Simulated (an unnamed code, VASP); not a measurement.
# Zn16NO15 (N on an O site in ZnO) in two plane-wave programs, part 2 of 2

Aim: how closely do two programs agree when they are given the same cell, functional and k mesh? Of the first pair: The structure shown is the start of the unnamed-code relaxation below; VASP solves that cell, so the two are compared at the walk's first step.

VASP 6.6.1 and the unnamed code.

So far. Step 3 (VASP: single point, PBE, start cell, pair 1): The run ends at a pressure of 4.06 GPa, with forces up to 2.2 eV/Å.

## 5. The unnamed code: relaxation, PBE

Level of this step: the unnamed code beside VASP: Kohn-Sham DFT, plane waves, PBE (unnamed code).

The two programs are compared at the cell with which this relaxation starts, whose forces are those of its first step.

The structure compared here is the start of the unnamed-code relaxation; VASP solves that cell, so the two are compared at the walk's first step.

input.yaml

```yaml
crystal:
  lattice:
    - [6.56393873, 0.0, 0.0]
    - [-3.28196937, 5.68453775, 0.0]
    - [0.0, 0.0, 10.55633037]
  atoms:
    - { symbol: Zn, position: [0.165652491, 0.332534147, 0.247919494] }
    - { symbol: Zn, position: [0.333064303, 0.166518617, 0.497835526], spin: 0.25 }
    - { symbol: O, position: [0.331592807, 0.163479713, 0.190577899] }
    - { symbol: O, position: [0.164144356, 0.330665307, 0.440770081] }
    - { symbol: Zn, position: [0.170105313, 0.335133156, 0.750122319] }
    - { symbol: Zn, position: [0.332185243, 0.167519613, 0.998168934] }
    - { symbol: O, position: [0.336805644, 0.167917556, 0.689733362] }
    - { symbol: O, position: [0.16560734, 0.330225415, 0.940613487] }
    - { symbol: Zn, position: [0.164452688, 0.829908643, 0.249422558] }
    - { symbol: Zn, position: [0.331504942, 0.664894922, 0.498196234] }
    - { symbol: O, position: [0.336347794, 0.668395396, 0.188813222] }
    - { symbol: O, position: [0.168076717, 0.834485388, 0.441493828] }
    - { symbol: Zn, position: [0.163854904, 0.832373827, 0.750829049] }
    - { symbol: Zn, position: [0.331337884, 0.663255119, 0.999297814] }
    - { symbol: O, position: [0.330299126, 0.666608385, 0.689468966] }
    - { symbol: O, position: [0.164456756, 0.834245452, 0.939005668] }
    - { symbol: Zn, position: [0.669980321, 0.334270972, 0.249271265] }
    - { symbol: Zn, position: [0.83261884, 0.168156612, 0.501181339], spin: 0.25 }
    - { symbol: O, position: [0.830442225, 0.165155149, 0.190859348] }
    - { symbol: "N", position: [0.666097969, 0.331777356, 0.452295668], spin: 0.25 }
    - { symbol: Zn, position: [0.663708814, 0.333440319, 0.750007555] }
    - { symbol: Zn, position: [0.836598054, 0.167322362, 0.999363995] }
    - { symbol: O, position: [0.833827918, 0.169732107, 0.690449703] }
    - { symbol: O, position: [0.665907096, 0.331233842, 0.938270886] }
    - { symbol: Zn, position: [0.663922051, 0.832834728, 0.248670998] }
    - { symbol: Zn, position: [0.834480195, 0.665721563, 0.501246575], spin: 0.25 }
    - { symbol: O, position: [0.83226559, 0.663589258, 0.188910079] }
    - { symbol: O, position: [0.664113715, 0.830280784, 0.440473214] }
    - { symbol: Zn, position: [0.663740729, 0.833561877, 0.74975152] }
    - { symbol: Zn, position: [0.832746863, 0.666656568, 0.997864782] }
    - { symbol: O, position: [0.832141637, 0.665908237, 0.688000703] }
    - { symbol: O, position: [0.663354849, 0.831652825, 0.939141101] }
basis:
  ecutwfc: 420
  xc_grid: 2
hamiltonian:
  xc: pbe
kpoints:
  mp_grid: { grid: [1, 1, 1], shift: [0.25, 0.25, 0.25] }
magnetization:
  spin_polarized: true
  initial_magnetization: 1
  spin_locking: { lock_magnetization: hard }
scf:
  occupations: { method: fermi_dirac, width: 0.01 }
  max_iter: 120
relax:
  f_tol: 0.02
  max_steps: 80
  escape_saddle: false
output:
  forces: true
```

The run is started by

```console
dft run input.yaml --threads 4 --pin off --max-ram 7536MiB --backend cpu --events-out ev --progress --plain --runs-dir out
```

Numbers of over 12 decimals in the logs are rounded to 6 here.

Log:

```text
[...]
Crystal: 32 atoms, lattice volume = 393.888 Å³
Basis set: ecut = 420 eV, 7607 PW (Γ), exchange–correlation on 90×90×144 points (8 copies of the dense FFT grid, shifted against one another)
Bands: 176, of which v1, the nominal top of the filled ones, is band 144 counted from 1 (143 counted from 0)
Symmetry: 1 space group operations
[...]
k-points: 1
[...]
- { symbol: Zn, position: [0.663713, 0.838665, 0.251162] }
    - { symbol: Zn, position: [0.837782, 0.658808, 0.496273] }
    - { symbol: O, position: [0.829987, 0.672240, 0.187968] }
    - { symbol: O, position: [0.671053, 0.832160, 0.441672] }
    - { symbol: Zn, position: [0.665457, 0.830906, 0.749902] }
    - { symbol: Zn, position: [0.834097, 0.665854, 0.998294] }
    - { symbol: O, position: [0.834197, 0.665697, 0.688975] }
    - { symbol: O, position: [0.665838, 0.833194, 0.941005] }
[key lines of the parts left out:]
SCF converged after 10 iterations
Magnetization: 1.0000 μB (144.0000 up, 143.0000 down)
Free energy (F): -62005.715817 eV
Fermi energy:    6.784662 (↑ 8.142578, ↓ 6.784662) eV
```

The job ended after 59 s (4 threads of Arm Neoverse V2, shared host; peak memory 1 GiB).

## 6. VASP: single point, PBE, start cell, pair 2

The same cell, functional, mesh and smearing now go to VASP, with its own data sets.

INCAR

```
SYSTEM = Zn16NO15
PREC = Accurate
ENCUT = 520
EDIFF = 1E-06
NELM = 200
ISMEAR = -1
SIGMA = 0.01
LREAL = Auto
ALGO = Normal
GGA = PE
NBANDS = 168
ISPIN = 2
MAGMOM = 0 0.04 0 0 0 0 0 0 0.04 0.04 0 0.01 0 0.04 0 0 0.01 0.05 0.04 0.01 -0 0 0 0 0.06 0.01 0 0.01 0.04 0.03 0 0.4
LORBIT = 11
LWAVE = .FALSE.
LCHARG = .FALSE.
ISIF = 2
ISYM = 0
NUPDOWN = 1
LASPH = .TRUE.
GGA_COMPAT = .FALSE.
```

POSCAR

```
Zn16NO15
1.0
    6.5639387350      0.0000000000      0.0000000000
   -3.2819693675      5.6845377474      0.0000000000
    0.0000000000      0.0000000000     10.5563303686
Zn O N
16 15 1
Direct
    0.1656525113      0.3325341627      0.2479194861
    0.3330643198      0.1665185530      0.4978354993
    0.1701052910      0.3351331427      0.7501223175
    0.3321852288      0.1675196898      0.9981689311
    0.1644527445      0.8299086416      0.2494225652
    0.3315048619      0.6648948724      0.4981962307
    0.1638548427      0.8323737497      0.7508290024
    0.3313379679      0.6632551612      0.9992978272
    0.6699803719      0.3342709794      0.2492712816
    0.8326188431      0.1681566809      0.5011813590
    0.6637087948      0.3334403050      0.7500075996
    0.8365981044      0.1673223123      0.9993639486
    0.6639220722      0.8328346491      0.2486709783
    0.8344801489      0.6657215007      0.5012465331
    0.6637407429      0.8335618850      0.7497515447
    0.8327468323      0.6666564932      0.9978647534
    0.3315927722      0.1634797835      0.1905778741
    0.1641443057      0.3306652332      0.4407701197
    0.3368056202      0.1679176113      0.6897333397
    0.1656073944      0.3302254437      0.9406135137
    0.3363477914      0.6683954209      0.1888132457
    0.1680767761      0.8344854429      0.4414938560
    0.3302991786      0.6666084682      0.6894689486
    0.1644567689      0.8342454938      0.9390056633
    0.8304422917      0.1651552055      0.1908593166
    0.8338279874      0.1697321828      0.6904496871
    0.6659070626      0.3312337931      0.9382708436
    0.8322656153      0.6635892253      0.1889100597
    0.6641137298      0.8302807035      0.4404732362
    0.8321416362      0.6659083233      0.6880007300
    0.6633547849      0.8316528467      0.9391411271
    0.6660979560      0.3317773729      0.4522956210
```

KPOINTS

```
Points of the shifted mesh
1
Reciprocal
 0.2500000000  0.2500000000  0.2500000000 1
```

Potentials, in the order of the species: Zn, O and N (PBE family, release 64).

The run is started by

```console
mpirun -np 4 vasp_std
```

Log:

```text
[... set-up lines as in an earlier step ...]
 entering main loop
       N       E                     dE             d eps       ncg     rms          rms(c)
DAV:   1     0.396107430824E+04    0.39611E+04   -0.12700E+05   672   0.247E+03
DAV:   2     0.782220866108E+03   -0.31789E+04   -0.30378E+04   672   0.676E+02
DAV:   3    -0.646004488193E+02   -0.84682E+03   -0.81462E+03   712   0.273E+02
DAV:   4    -0.165435758679E+03   -0.10084E+03   -0.99249E+02   760   0.100E+02
[...]
DAV:  26    -0.143233299727E+03   -0.23710E-05   -0.38911E-05   968   0.456E-02    0.574E-03
DAV:  27    -0.143233301370E+03   -0.16431E-05   -0.21092E-05   872   0.194E-02    0.567E-03
DAV:  28    -0.143233302093E+03   -0.72303E-06   -0.76393E-06   632   0.928E-03
   1 F= -.14323330E+03 E0= -.14323329E+03  d E =-.283661E-04  mag=     1.0000
```

Hardware: 4 MPI ranks of AMD EPYC 9R45 (Zen 5), shared host.

From OUTCAR (step 6):

```text
  Total        3.5476124     -0.8675632      3.3853323     -2.6557246     -0.3607331      0.4966522
  in kB       14.4302582     -3.5288978     13.7701679    -10.8024176     -1.4673170      2.0201810
  external PRESSURE =       8.2238428 kB  Pullay stress =       0.0000000 kB

 POSITION                                       TOTAL-FORCE (eV/Angst)
 -----------------------------------------------------------------------------------
     -0.00403      1.89030      2.61712         0.066060      0.072326      0.428524
      1.63970      0.94658      5.25532         0.279079      0.089402     -0.157535
      0.01666      1.90508      7.91854        -0.195194     -0.059502     -0.315260
      1.63065      0.95227     10.53700         0.332778     -0.148503      0.182876
     -1.64428      4.71765      2.63299        -0.022649      0.107400      0.350647
     -0.00619      3.77962      5.25912         0.097456     -0.022370     -0.053909
     -1.65629      4.73166      7.92600        -0.003342      0.081734     -0.380189
     -0.00190      3.77030     10.54892        -0.064508      0.164943     -0.058137
      3.30064      1.90018      2.63139        -0.436960     -0.029953      0.383233
      4.91337      0.95589      5.29064        -0.216543     -0.085601     -0.235752
      3.26220      1.89545      7.91733         0.198627      0.078424     -0.240364
      4.94223      0.95115     10.54962        -0.248885     -0.181908     -0.072016
      1.62461      4.73428      2.62505         0.186248     -0.063301      0.488936
      3.29260      3.78432      5.29132         0.000995     -0.258673     -0.545255
[...]
-----------------------------------------------------------------------------------
    total drift:                               -0.000718     -0.002133     -0.000955

  FREE ENERGIE OF THE ION-ELECTRON SYSTEM (eV)
  ---------------------------------------------------
  free  energy   TOTEN  =      -143.2333020932 eV

  energy  without entropy=     -143.2332737271  energy(sigma->0) =     -143.23328791

 magnetization (x)
# of ion       s       p       d       tot
------------------------------------------
    1       -0.000  -0.001   0.001   0.000
    2       -0.003   0.002   0.034   0.033
    3       -0.001   0.001   0.003   0.003
    4       -0.000   0.001   0.002   0.003
    5       -0.000  -0.000   0.000  -0.001
    6       -0.000   0.000   0.001   0.001
    7       -0.001   0.001   0.004   0.004
    8       -0.000  -0.000   0.001   0.000
    9        0.003   0.031   0.038   0.071
   10       -0.004  -0.005   0.032   0.023
   11       -0.001  -0.001   0.000  -0.002
   12       -0.000   0.001   0.003   0.004
   13       -0.000  -0.001   0.001   0.000
[...]
--------------------------------------------------
tot          0.004   0.630   0.161   0.795

[... 2 parts as in an earlier step ...]

[... 1 further part left out ...]
[key lines of the parts left out:]
E-fermi :   1.2081
```

The run ends at a pressure of 0.82 GPa, with forces up to 0.65 eV/Å.

## 7. Side by side

What differs besides the data sets and the points named for the pairs above, as far as they apply: VASP starts from the moments at which the unnamed code ended. Total energies have different zeros and are not compared.

Forces on 7 of the 32 atoms, those with the largest forces and the largest differences (eV/Å; atoms numbered as in POSCAR):

| atom | unnamed code x, y, z | VASP x, y, z |
| --- | --- | --- |
| Zn9 | -0.424, -0.024, 0.349 | -0.437, -0.030, 0.383 |
| Zn13 | 0.170, -0.063, 0.480 | 0.186, -0.063, 0.489 |
| Zn14 | 0.004, -0.253, -0.524 | 0.001, -0.259, -0.545 |
| O19 | -0.384, -0.183, 0.172 | -0.393, -0.191, 0.162 |
| O26 | 0.331, -0.235, 0.449 | 0.334, -0.234, 0.451 |
| O30 | -0.074, 0.209, 0.566 | -0.082, 0.210, 0.581 |
| N32 | 0.070, 0.089, -0.621 | 0.070, 0.092, -0.636 |

The forces differ by 7.8 meV/Å r.m.s., which is 3.5 % of the r.m.s. force of 0.219 eV/Å (both taken over all components). Moments aren't recorded for both runs of this pair, so they may hold unlike magnetic states.

## 8. The unnamed code: relaxation, PBE

This run makes the geometry at which the two programs are then compared.

The structure compared here is the end of the unnamed-code relaxation.

This is the run of step 5 again, met here at its other cell.

## 9. VASP: single point, PBE, relaxed atoms in a fixed cell, pair 3

The same cell, functional, mesh and smearing now go to VASP, with its own data sets.

INCAR is that of step 6.

POSCAR

```
Zn16NO15
1.0
    6.5639387300      0.0000000000      0.0000000000
   -3.2819693700      5.6845377500      0.0000000000
    0.0000000000      0.0000000000     10.5563303700
Zn O N
16 15 1
Direct
    0.1603491080      0.3352125124      0.2512732657
    0.3390037304      0.1598983829      0.4960018161
    0.1682672326      0.3337742363      0.7499372335
    0.3327369855      0.1641136979      0.9985394759
    0.1624004202      0.8357468406      0.2488113829
    0.3364401920      0.6617350018      0.4984063511
    0.1667974264      0.8329080793      0.7479494886
    0.3335403038      0.6645547601      0.0004726933
    0.6566715175      0.3416149146      0.2527558896
    0.8307030938      0.1668803618      0.5041685103
    0.6670130501      0.3329974421      0.7489146075
    0.8320537060      0.1658577024      0.0002335762
    0.6637129252      0.8386651639      0.2511616850
    0.8377818265      0.6588077895      0.4962725657
    0.6654571116      0.8309064149      0.7499020834
    0.8340966778      0.6658537231      0.9982938196
    0.3262049395      0.1684229247      0.1880478643
    0.1658257885      0.3269605202      0.4417617925
    0.3341837026      0.1659221700      0.6886824471
    0.1648979703      0.3318306045      0.9410288960
    0.3304436054      0.6683654370      0.1911159978
    0.1687913764      0.8290627141      0.4392795260
    0.3338984223      0.6650777344      0.6900610359
    0.1667702889      0.8317776894      0.9389102807
    0.8262203432      0.1733376696      0.1923595960
    0.8356544316      0.1638232149      0.6941139148
    0.6656388423      0.3326879110      0.9396029907
    0.8299865347      0.6722395640      0.1879676480
    0.6710527527      0.8321603529      0.4416721894
    0.8341970081      0.6656972924      0.6889745294
    0.6658378037      0.8331938399      0.9410052892
    0.6688060562      0.3293685526      0.4403487299
```

KPOINTS is that of step 6.

The run is started by

```console
mpirun -np 4 vasp_std
```

Log:

```text
[... set-up lines as in an earlier step ...]
 entering main loop
       N       E                     dE             d eps       ncg     rms          rms(c)
DAV:   1     0.397780081208E+04    0.39778E+04   -0.12714E+05   672   0.247E+03
DAV:   2     0.785039241418E+03   -0.31928E+04   -0.30475E+04   672   0.679E+02
DAV:   3    -0.618349110407E+02   -0.84687E+03   -0.81124E+03   704   0.273E+02
DAV:   4    -0.165399836289E+03   -0.10356E+03   -0.10196E+03   760   0.101E+02
[...]
DAV:  17    -0.143436877696E+03   -0.15095E-04   -0.80344E-05   840   0.621E-02    0.137E-02
DAV:  18    -0.143436882354E+03   -0.46581E-05   -0.44516E-05   768   0.604E-02    0.113E-02
DAV:  19    -0.143436882848E+03   -0.49330E-06   -0.61435E-06   736   0.164E-02
   1 F= -.14343688E+03 E0= -.14343688E+03  d E =-.530222E-06  mag=     1.0000
```

Parts of OUTCAR (step 9):

```text
  Total        1.3403570     -0.8699253      3.5414719     -1.9154303     -0.6003496      1.1535568
  in kB        5.4520321     -3.5385056     14.4052812     -7.7911989     -2.4419802      4.6922045
  external PRESSURE =       5.4396026 kB  Pullay stress =       0.0000000 kB

 POSITION                                       TOTAL-FORCE (eV/Angst)
 -----------------------------------------------------------------------------------
     -0.04764      1.90553      2.65252         0.003888     -0.000938     -0.002257
      1.70042      0.90895      5.23596         0.002477      0.007161      0.003958
      0.00906      1.89735      7.91659         0.007106      0.000028      0.010148
      1.64545      0.93291     10.54091         0.000108      0.004511     -0.000987
     -1.67691      4.75083      2.62654        -0.000525      0.001616      0.003633
      0.03658      3.76166      5.26134        -0.009995      0.006034     -0.000239
     -1.63873      4.73470      7.89560         0.001214     -0.000055      0.005595
      0.00829      3.77769      0.00499        -0.002614      0.001162      0.003905
      3.18918      1.94192      2.66817        -0.000942      0.001890      0.012310
      4.90499      0.94864      5.32217        -0.002573      0.001727      0.000524
      3.28535      1.89294      7.90579         0.001739     -0.001602      0.001295
      4.91721      0.94282      0.00247        -0.001058      0.002523      0.008786
      1.60410      4.76742      2.65135         0.001863     -0.000812     -0.001792
      3.33696      3.74502      5.23882        -0.005963     -0.007563      0.003347
[...]
-----------------------------------------------------------------------------------
    total drift:                                0.003555     -0.007047     -0.012547

  FREE ENERGIE OF THE ION-ELECTRON SYSTEM (eV)
  ---------------------------------------------------
  free  energy   TOTEN  =      -143.4368828478 eV

  energy  without entropy=     -143.4368823175  energy(sigma->0) =     -143.43688258

 magnetization (x)
# of ion       s       p       d       tot
------------------------------------------
    1       -0.001  -0.001   0.003   0.001
    2       -0.002   0.012   0.039   0.049
    3       -0.001   0.000   0.004   0.003
    4       -0.000   0.000   0.001   0.001
    5       -0.000  -0.000   0.000   0.000
    6       -0.001  -0.001   0.002   0.001
    7       -0.001   0.001   0.004   0.004
    8       -0.000  -0.000   0.001   0.000
    9       -0.001   0.013   0.041   0.053
   10       -0.004   0.008   0.038   0.043
   11       -0.001   0.000   0.001   0.001
   12       -0.001   0.002   0.005   0.006
   13       -0.001  -0.001   0.003   0.001
[...]
--------------------------------------------------
tot          0.001   0.645   0.183   0.829

[... 1 part as in an earlier step ...]

[... 2 further parts left out ...]
[key lines of the parts left out:]
E-fermi :   0.9620
```

The run ends at a pressure of 0.54 GPa, with forces up to 0.014 eV/Å.

## 10. Differences

What differs besides the data sets and the points named for the pairs above, as far as they apply: site moments are counted in spheres of each program's own size. Total energies have different zeros and are not compared.

Compared:

| quantity | unnamed code | VASP | difference |
| --- | --- | --- | --- |
| total moment, fixed by the input (μB) | 1.00 | 1.00 | 0.00 |
| moment on N32 (μB) | 0.40 | 0.36 | +0.04 |
| moment on O25 (μB) | 0.07 | 0.06 | 0.00 |
| moment on Zn9 (μB) | 0.04 | 0.05 | -0.01 |

The largest component of a force difference here is 14 meV/Å.

## 11. Results

```
r.m.s. force difference (single point, PBE, start cell, pair 1)                        : 1.9 % of the r.m.s. force
r.m.s. force difference (single point, PBE, start cell, pair 2)                        : 3.5 % of the r.m.s. force
difference in moment on N32 (single point, PBE, relaxed atoms in a fixed cell, pair 3) : 0.036 μB
```

In words: The r.m.s. force difference is 3.5 % of the r.m.s. force (single point, PBE, start cell, pair 2), beyond the 3 % picked in this series as the mark of a large difference. Pairs 1 and 2 hold one cell, so they aren't independent. 1 further pair of this series is not shown here. Such differences can come from data sets, numerical settings and the points named under the comparisons, not from the functional's error against experiment.

[Lines on the potential files, build, host, timing and source positions are cut from VASP's logs without a mark.]

[Logs are printed without paths, hosts, clocks, repeated set-up lines and the standing remarks that a program may print on its own settings, such as how far it seeks lower states.]

[Hosts, paths, dates, database ids (printed as entryN), source tags and the programs' standing remarks are cut or masked in the printed files.]

[VASP runs that did not converge can be left out without a line of their own.]
